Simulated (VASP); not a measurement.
# YbPb3 (Pm-3m) in VASP: a series of runs

YbPb3 is run at these levels: PBEsol; tasks: single point.

All numbers are computed with VASP 6.6.1; they aren't measurements. Logs are shortened: lines on timing, memory, paths and dates and some standing lists are left out, and cuts for length are marked.

### 1 The cell of the first run

The structure is cubic, space group Pm-3m (No. 221). The conventional cell has a = 4.859 Å, b = 4.859 Å, c = 4.859 Å, α = 90.00°, β = 90.00°, γ = 90.00°. Within 4.5 Å of Yb (site symmetry m-3m) lie 12 Pb at 3.44 Å. Pb (site symmetry 4/mmm) has 4 Yb at 3.44 Å and 8 Pb at 3.44 Å within 4.5 Å.

### 2 Single point, PBEsol

File INCAR:

```
PREC = Accurate
ENCUT = 520
EDIFF = 1E-6
ISMEAR = 1
SIGMA = 0.05
LREAL = False
LASPH = True
NELM = 100
ALGO = Normal
ISIF = 2
LWAVE = False
LCHARG = True
GGA = PS
LELF = True
LVHAR = True
NBANDS = 41
```

File KPOINTS:

```
Automatic mesh
0
Gamma
  5 5 5
```

File POSCAR:

```
YbPb3
1.0
    4.8590000000      0.0000000000      0.0000000000
    0.0000000000      4.8590000000      0.0000000000
    0.0000000000      0.0000000000      4.8590000000
Yb Pb
1 3
Direct
    0.0000000000      0.0000000000      0.0000000000
    0.0000000000      0.5000000000      0.5000000000
    0.5000000000      0.0000000000      0.5000000000
    0.5000000000      0.5000000000      0.0000000000
```

Potentials or basis: VASP PAW PBE potentials, release 64 (Yb, Pb_d).

The run is started by

```console
$ cat potpaw_PBE.64/Yb/POTCAR potpaw_PBE.64/Pb_d/POTCAR > POTCAR
$ mpirun -np 1 vasp_std > vasp.out
```

OUTCAR:

```text
PREC = Accurate
   ENCUT = 520
   EDIFF = 1E-6
   ISMEAR = 1
   LREAL = False
   LASPH = True
   NELM = 100
   ISIF = 2
   GGA = PS

 ion  position               nearest neighbor table
   1  0.000  0.000  0.000-   2 3.44   3 3.44   4 3.44   2 3.44   3 3.44   2 3.44   4 3.44   2 3.44
                             3 3.44   4 3.44   3 3.44   4 3.44
   2  0.000  0.500  0.500-   1 3.44   3 3.44   4 3.44   1 3.44   4 3.44   1 3.44   3 3.44   1 3.44
                             3 3.44   4 3.44   4 3.44   3 3.44
   3  0.500  0.000  0.500-   1 3.44   2 3.44   4 3.44   1 3.44   4 3.44   2 3.44   4 3.44   4 3.44
                             1 3.44   2 3.44   1 3.44   2 3.44
   4  0.500  0.500  0.000-   1 3.44   2 3.44   3 3.44   2 3.44   3 3.44   1 3.44   3 3.44   3 3.44
                             1 3.44   2 3.44   2 3.44   1 3.44

  LATTYP: Found a simple cubic cell.
 ALAT       =     4.8590000000

  Lattice vectors:

 A1 = (   4.8590000000,   0.0000000000,   0.0000000000)
 A2 = (   0.0000000000,   4.8590000000,   0.0000000000)
 A3 = (   0.0000000000,   0.0000000000,   4.8590000000)

Analysis of symmetry for initial positions (statically):
=====================================================================
 Subroutine PRICEL returns:
 Original cell was already a primitive cell.

 Routine SETGRP: Setting up the symmetry group for a
 simple cubic supercell.

 Subroutine GETGRP returns: Found 48 space group operations
 (whereof 48 operations were pure point group operations)
 out of a pool of 48 trial point group operations.

The static configuration has the point symmetry O_h .

Analysis of symmetry for dynamics (positions and initial velocities):
=====================================================================
 Subroutine PRICEL returns:
 Original cell was already a primitive cell.

 Routine SETGRP: Setting up the symmetry group for a
 simple cubic supercell.

 Subroutine GETGRP returns: Found 48 space group operations
 (whereof 48 operations were pure point group operations)
 out of a pool of 48 trial point group operations.

The dynamic configuration has the point symmetry O_h .

 Subroutine INISYM returns: Found 48 space group operations
 (whereof 48 operations are pure point group operations),
 and found     1 'primitive' translations

----------------------------------------------------------------------------------------

                                     Primitive cell

  volume of cell :     114.7204

  direct lattice vectors                    reciprocal lattice vectors
     4.859000000  0.000000000  0.000000000     0.205803663  0.000000000  0.000000000
     0.000000000  4.859000000  0.000000000     0.000000000  0.205803663  0.000000000
     0.000000000  0.000000000  4.859000000     0.000000000  0.000000000  0.205803663

  length of vectors
     4.859000000  4.859000000  4.859000000     0.205803663  0.205803663  0.205803663

  position of ions in fractional coordinates (direct lattice)
     0.000000000  0.000000000  0.000000000
     0.000000000  0.500000000  0.500000000
     0.500000000  0.000000000  0.500000000
     0.500000000  0.500000000  0.000000000

  ion indices of the primitive-cell ions
   primitive index   ion index
                 1           1
                 2           2
                 3           3
                 4           4

----------------------------------------------------------------------------------------

 KPOINTS: Automatic mesh

Automatic generation of k-mesh.
 Grid dimensions read from file:
 generate k-points for:    5    5    5

 Generating k-lattice:

  Cartesian coordinates                     Fractional coordinates (reciprocal lattice)
     0.041160733  0.000000000  0.000000000     0.200000000  0.000000000  0.000000000
     0.000000000  0.041160733  0.000000000     0.000000000  0.200000000  0.000000000
     0.000000000  0.000000000  0.041160733     0.000000000  0.000000000  0.200000000

  Length of vectors
     0.041160733  0.041160733  0.041160733

  Shift w.r.t. Gamma in fractional coordinates (k-lattice)
     0.000000000  0.000000000  0.000000000

 Subroutine IBZKPT returns following result:
 ===========================================

 Found     10 irreducible k-points:

 Following reciprocal coordinates:
            Coordinates               Weight
  0.000000  0.000000  0.000000      1.000000
  0.200000  0.000000  0.000000      6.000000
  0.400000  0.000000  0.000000      6.000000
  0.200000  0.200000  0.000000     12.000000
  0.400000  0.200000  0.000000     24.000000
  0.400000  0.400000  0.000000     12.000000
  0.200000  0.200000  0.200000      8.000000
  0.400000  0.200000  0.200000     24.000000
  0.400000  0.400000  0.200000     24.000000
  0.400000  0.400000  0.400000      8.000000
   k-points           NKPTS =     10   k-points in BZ     NKDIM =     10   number of bands    NBANDS=     41
   number of dos      NEDOS =    301   number of ions     NIONS =      4
   total plane-waves  NPLWV =  46656
   dimension x,y,z NGX =    36 NGY =   36 NGZ =   36
   dimension x,y,z NGXF=    72 NGYF=   72 NGZF=   72
   ions per type =               1   3
   NGX,Y,Z   is equivalent  to a cutoff of  12.32, 12.32, 12.32 a.u.
   NGXF,Y,Z  is equivalent  to a cutoff of  24.63, 24.63, 24.63 a.u.
 SYSTEM =  unknown system
   PREC   = accura    normal or accurate (medium, high low for compatibility)
   ISTART =      0    job   : 0-new  1-cont  2-samecut
   ICHARG =      2    charge: 1-file 2-atom 10-const
   ISPIN  =      1    spin polarized calculation?
   LNONCOLLINEAR =      F non collinear calculations
   LSORBIT =      F    spin-orbit coupling
   LASPH  =      T    aspherical Exc in radial PAW
   ENCUT  =  520.0 eV  38.22 Ry    6.18 a.u.   9.03  9.03  9.03*2*pi/ulx,y,z
   NELM   =    100;   NELMIN=  2; NELMDL= -5     # of ELM steps
   EDIFF  = 0.1E-05   stopping-criterion for ELM
   LREAL  =      F    real-space projection
   EDIFFG = 0.1E-04   stopping-criterion for IOM
   NSW    =      0    number of steps for IOM
   IBRION =     -1    ionic relax: 0-MD 1-quasi-New 2-CG
   NFREE  =      0    steps in history (QN), initial steepest desc. (CG)
   ISIF   =      2    stress and relaxation
   ISYM   =      2    0-nonsym 1-usesym 2-fastsym
   POTIM  = 0.5000    time-step for ionic-motion
   TEBEG  =    0.0;   TEEND  =   0.0 temperature during run
   PSTRESS=    0.0 pullay stress
   NELECT =      66.0000    total number of electrons
   NUPDOWN=      -1.0000    fix difference up-down
   EMIN   =  10.00;   EMAX   =-10.00  energy-range for DOS
   EFERMI =   0.00;   METHOD = LEGACY
   ISMEAR =     1;   SIGMA  =   0.05  broadening in eV -4-tet -1-fermi 0-gaus
   EFERMI_NEDOS =   21; number of points for ismear=-14 and -15
   IALGO  =     38    algorithm
   IMIX   =      4    mixing-type and parameters
     AMIX     =   0.40;   BMIX     =  1.00
     AMIX_MAG =   1.60;   BMIX_MAG =  1.00
  volume/ion in A,a.u.               =      28.68       193.54
  Fermi-wavevector in a.u.,A,eV,Ry     =   1.361578  2.573010 25.223774  1.853895
  Thomas-Fermi vector in A             =   2.488142
   LORBIT       =      0    0 simple, 1 ext, 2 COOP (PROOUT), +10 PAW based schemes
   GGA     = PS    functional components
   LHFCALC =     F    Hartree Fock is set to
   AEXX    =    0.0000 exact exchange contribution
   IVDW    =     0    specifies the selected vdW correction
   LEPSILON=     F    determine dielectric tensor
   LRPA    =     F    only Hartree local field effects (RPA)
 non-spin polarized calculation
 Methfessel and Paxton  Order N= 1 SIGMA  =   0.05
  energy-cutoff  :      520.00
  volume of cell :      114.72
 maximum number of plane-waves:      3100
   NGX = 19   NGY = 19   NGZ = 19

 number of electron      66.0000036 magnetization

 Free energy of the ion-electron system (eV)
  ---------------------------------------------------
  ext. energy  EPLUGINS =         0.00000000
  ---------------------------------------------------
  free energy    TOTEN  =       -17.20325784 eV

  energy without entropy =      -17.20387852  energy(sigma->0) =      -17.20346473

 E-fermi :   6.2662     XC(G=0): -10.6050

 val. band max:        6.2297527933   @ k =   0.4000   0.2000   0.2000
 cond. band min:       6.3607027979   @ k =   0.4000   0.2000   0.0000
 fundamental gap:      0.1309500046
 Fermi energy:         6.2661767378

 k-point     1 :       0.0000    0.0000    0.0000
  band No.  band energies     occupation
      1     -45.4932      2.00000
      2     -17.8365      2.00000
      3     -17.8365      2.00000
      4     -17.8365      2.00000
      5     -10.6741      2.00000
      6     -10.6741      2.00000
[... 33 lines left out ...]
     40       9.1842      0.00000
     41       9.1842      0.00000

 k-point     2 :       0.2000    0.0000    0.0000
  band No.  band energies     occupation
      1     -45.4932      2.00000
      2     -17.8423      2.00000
      3     -17.8371      2.00000
      4     -17.8371      2.00000
      5     -10.6670      2.00000
      6     -10.6322      2.00000
[... 33 lines left out ...]
     40      10.3666      0.00000
     41      10.3667      0.00000

 k-point     3 :       0.4000    0.0000    0.0000
  band No.  band energies     occupation
      1     -45.4931      2.00000
      2     -17.8516      2.00000
      3     -17.8380      2.00000
      4     -17.8380      2.00000
      5     -10.6546      2.00000
      6     -10.5612      2.00000
[... 33 lines left out ...]
     40       9.7365      0.00000
     41      11.1602      0.00000

 k-point     4 :       0.2000    0.2000    0.0000
  band No.  band energies     occupation
      1     -45.4932      2.00000
      2     -17.8434      2.00000
      3     -17.8411      2.00000
      4     -17.8376      2.00000
      5     -10.6367      2.00000
      6     -10.6225      2.00000
[... 33 lines left out ...]
     40       9.7864      0.00000
     41      10.6952      0.00000

 k-point     5 :       0.4000    0.2000    0.0000
  band No.  band energies     occupation
      1     -45.4931      2.00000
      2     -17.8506      2.00000
      3     -17.8420      2.00000
      4     -17.8384      2.00000
      5     -10.6178      2.00000
      6     -10.5644      2.00000
[... 33 lines left out ...]
     40      10.2670      0.00000
     41      10.7666      0.00000

 k-point     6 :       0.4000    0.4000    0.0000
  band No.  band energies     occupation
      1     -45.4931      2.00000
      2     -17.8492      2.00000
      3     -17.8484      2.00000
      4     -17.8392      2.00000
      5     -10.5594      2.00000
      6     -10.5390      2.00000
[... 33 lines left out ...]
     40      11.0296      0.00000
     41      11.3482      0.00000

 k-point     7 :       0.2000    0.2000    0.2000
  band No.  band energies     occupation
      1     -45.4931      2.00000
      2     -17.8444      2.00000
      3     -17.8410      2.00000
      4     -17.8410      2.00000
      5     -10.6337      2.00000
      6     -10.5959      2.00000
[... 33 lines left out ...]
     40      10.6606      0.00000
     41      10.6608      0.00000

 k-point     8 :       0.4000    0.2000    0.2000
  band No.  band energies     occupation
      1     -45.4931      2.00000
      2     -17.8496      2.00000
      3     -17.8429      2.00000
      4     -17.8408      2.00000
      5     -10.6067      2.00000
      6     -10.5563      2.00000
[... 33 lines left out ...]
     40      10.1600      0.00000
     41      11.3575      0.00000

 k-point     9 :       0.4000    0.4000    0.2000
  band No.  band energies     occupation
      1     -45.4930      2.00000
      2     -17.8482      2.00000
      3     -17.8472      2.00000
      4     -17.8416      2.00000
      5     -10.5737      2.00000
      6     -10.5437      2.00000
[... 33 lines left out ...]
     40      10.6114      0.00000
     41      11.4362      0.00000

 k-point    10 :       0.4000    0.4000    0.4000
  band No.  band energies     occupation
      1     -45.4930      2.00000
      2     -17.8467      2.00000
      3     -17.8454      2.00000
      4     -17.8454      2.00000
      5     -10.5804      2.00000
      6     -10.5520      2.00000
[... 33 lines left out ...]
     40      11.5947      0.00000
     41      11.5984      0.00000

------------------------ aborting loop because EDIFF is reached ----------------------------------------

  FORCE on cell =-STRESS in cart. coord.  units (eV):
  Direction    XX          YY          ZZ          XY          YZ          ZX
  --------------------------------------------------------------------------------------
  -------------------------------------------------------------------------------------
  Total       -0.6295068     -0.6295068     -0.6295068      0.0000000     -0.0000000     -0.0000000
  in kB       -8.7916480     -8.7916480     -8.7916480      0.0000000     -0.0000000     -0.0000000
  external PRESSURE =      -8.7916480 kB  Pullay stress =       0.0000000 kB

 VOLUME and BASIS-vectors are now :
 -----------------------------------------------------------------------------
  energy-cutoff  :      520.00
  volume of cell :      114.72
      direct lattice vectors                 reciprocal lattice vectors
     4.859000000  0.000000000  0.000000000     0.205803663  0.000000000  0.000000000
     0.000000000  4.859000000  0.000000000     0.000000000  0.205803663  0.000000000
     0.000000000  0.000000000  4.859000000     0.000000000  0.000000000  0.205803663

 POSITION                                       TOTAL-FORCE (eV/Angst)
 -----------------------------------------------------------------------------------
      0.00000      0.00000      0.00000         0.000000      0.000000      0.000000
      0.00000      2.42950      2.42950         0.000000      0.000000      0.000000
      2.42950      0.00000      2.42950         0.000000      0.000000      0.000000
      2.42950      2.42950      0.00000         0.000000      0.000000      0.000000
 -----------------------------------------------------------------------------------
    total drift:                                0.000000      0.000000      0.000000

  FREE ENERGIE OF THE ION-ELECTRON SYSTEM (eV)
  ---------------------------------------------------
  free  energy   TOTEN  =       -17.2032578435 eV

  energy  without entropy=      -17.2038785163  energy(sigma->0) =      -17.20346473
```

Run time: 3.9 min. Hardware: 1 thread of AMD EPYC, shared host; peak memory 0.2 GiB.

What came out:

```yaml
Free_energy: -17.2033 eV
Pressure: -0.9 GPa
Band_gap_on_the_k_mesh: zero (bands 33 and 34 overlap by 1.48 eV)
```

Caveat: the PAW data sets were made with another functional, which shifts forces and pressure a little; spin-orbit coupling is left out, which moves the levels of the heavy elements.

### 3 Single point, PBEsol

File INCAR:

```
  ALGO = Normal
  EDIFF = 1E-7
  ENCUT = 520
  GGA = PS
  ISIF = 2
  ISMEAR = 1
  LASPH = True
  LCHARG = True
  LELF = True
  LREAL = False
  LVHAR = True
  LWAVE = False
  NBANDS = 41
  NELM = 80
  PREC = Accurate
  SIGMA = 0.05
```

File KPOINTS:

```
k-points
0
Gamma
  6 6 6
```

POSCAR is that of step 2.

Potentials or basis: VASP PAW PBE potentials, release 64 (Yb, Pb_d).

The run is started by

```console
$ cat potpaw_PBE.64/Yb/POTCAR potpaw_PBE.64/Pb_d/POTCAR > POTCAR
$ mpirun -np 1 vasp_std > vasp.out
```

Run time: 7.4 min. Hardware: 1 thread of AMD EPYC, shared host; peak memory 0.23 GiB.

The run converged. Its results:

```yaml
Free_energy: -17.3202 eV
Pressure: -1.5 GPa
Band_gap_on_the_k_mesh: zero (bands 33 and 34 overlap by 1.46 eV)
```

Levels at points of the mesh, in eV from the Fermi level:
| k point | band 30 | band 31 | band 32 | band 33 | band 34 | band 35 | band 36 | band 37 |
| --- | --- | --- | --- | --- | --- | --- | --- | --- |
| (0.00, 0.00, 0.00) | -0.26 | -0.26 | -0.26 | 1.40 | 2.39 | 2.39 | 2.39 | 2.71 |
| (0.50, 0.00, 0.00) | -0.31 | -0.30 | -0.30 | -0.28 | 0.43 | 0.43 | 1.18 | 3.07 |
| (0.50, 0.50, 0.00) | -0.31 | -0.31 | -0.30 | -0.29 | 0.63 | 0.63 | 0.70 | 2.60 |
| (0.50, 0.50, 0.50) | -0.30 | -0.30 | -0.30 | -0.29 | 0.64 | 4.11 | 4.11 | 4.45 |

Caveat: the PAW data sets were made with another functional, which shifts forces and pressure a little; spin-orbit coupling is left out, which moves the levels of the heavy elements. Spin polarisation is off, so any magnetic state and its effect on volume and gap are missing.
